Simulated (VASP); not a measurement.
# Si: G0W0 on PBE against NCSHMEM

Si, Fd-3m (no. 227), 2 atoms in the cell. PBE, GW; PAW potentials Si_GW (PBE set).

| NCSHMEM | Quasiparticle gap on the mesh (eV) | Gap of the starting point on the mesh (eV) | Quasiparticle gap at the zone centre (eV) | Starting gap at the zone centre (eV) | Gap correction (eV) | Time (s) |
|---|---|---|---|---|---|---|
| default | 1.21 | 0.71 | 3.18 | 2.54 | 0.50 | 25 |
| -1 | 1.21 | 0.71 | 3.18 | 2.54 | 0.50 | 26 |

Limits: the dielectric constant isn't converged on this mesh.

## Input of the first row

INCAR.step1:
```
SYSTEM = Si
PREC = Accurate ; ENCUT = 300
ISMEAR = 0 ; SIGMA = 0.05
LASPH = .TRUE. ; LREAL = .FALSE.
GGA = PE ; ALGO = Normal
EDIFF = 1E-8 ; NELM = 150
LWAVE = .TRUE. ; LCHARG = .FALSE.
KPAR = 4
```

INCAR.step2, as INCAR.step1 but for:
```
- ALGO = Normal
- NELM = 150
+ ALGO = Exact
+ NELM = 1
+ ISTART = 1
+ NBANDS = 188
+ LOPTICS = .TRUE.
```

INCAR.step3:
```
SYSTEM = Si
PREC = Accurate ; ENCUT = 300
ISMEAR = 0 ; SIGMA = 0.05
LASPH = .TRUE. ; LREAL = .FALSE.
GGA = PE ; ALGO = EVGW0
NBANDS = 188 ; NBANDSGW = 8
ENCUTGW = 160 ; NOMEGA = 96
PRECFOCK = Fast ; ISTART = 1
LWAVE = .FALSE. ; LCHARG = .FALSE.
NELMGW = 1 ; KPAR = 4
```

KPOINTS:
```
k-points
0
Gamma
  4 4 4
```

POSCAR:
```
Si
1.0
    0.0000000000      2.7218511865      2.7218511865
    2.7218511865      0.0000000000      2.7218511865
    2.7218511865      2.7218511865      0.0000000000
Si
2
Direct
    0.5000000000      0.5000000000      0.5000000000
    0.7500000000      0.7500000000      0.7500000000
```

Commands (each step's output is kept before the next begins):
```
cat potpaw_PBE.64/Si_GW/POTCAR > POTCAR
cp INCAR.step1 INCAR
mpirun -np 4 vasp_std > vasp.out
cp INCAR.step2 INCAR
mpirun -np 4 vasp_std > vasp.out
cp INCAR.step3 INCAR
mpirun -np 4 vasp_std > vasp.out
```

Changes of the last row against the first:
```
(step 3)
+ NCSHMEM = -1
```

VASP 6.6.1 took 25 s on 4 cores (AMD EPYC 7R13 (Zen 3)), a shared host.
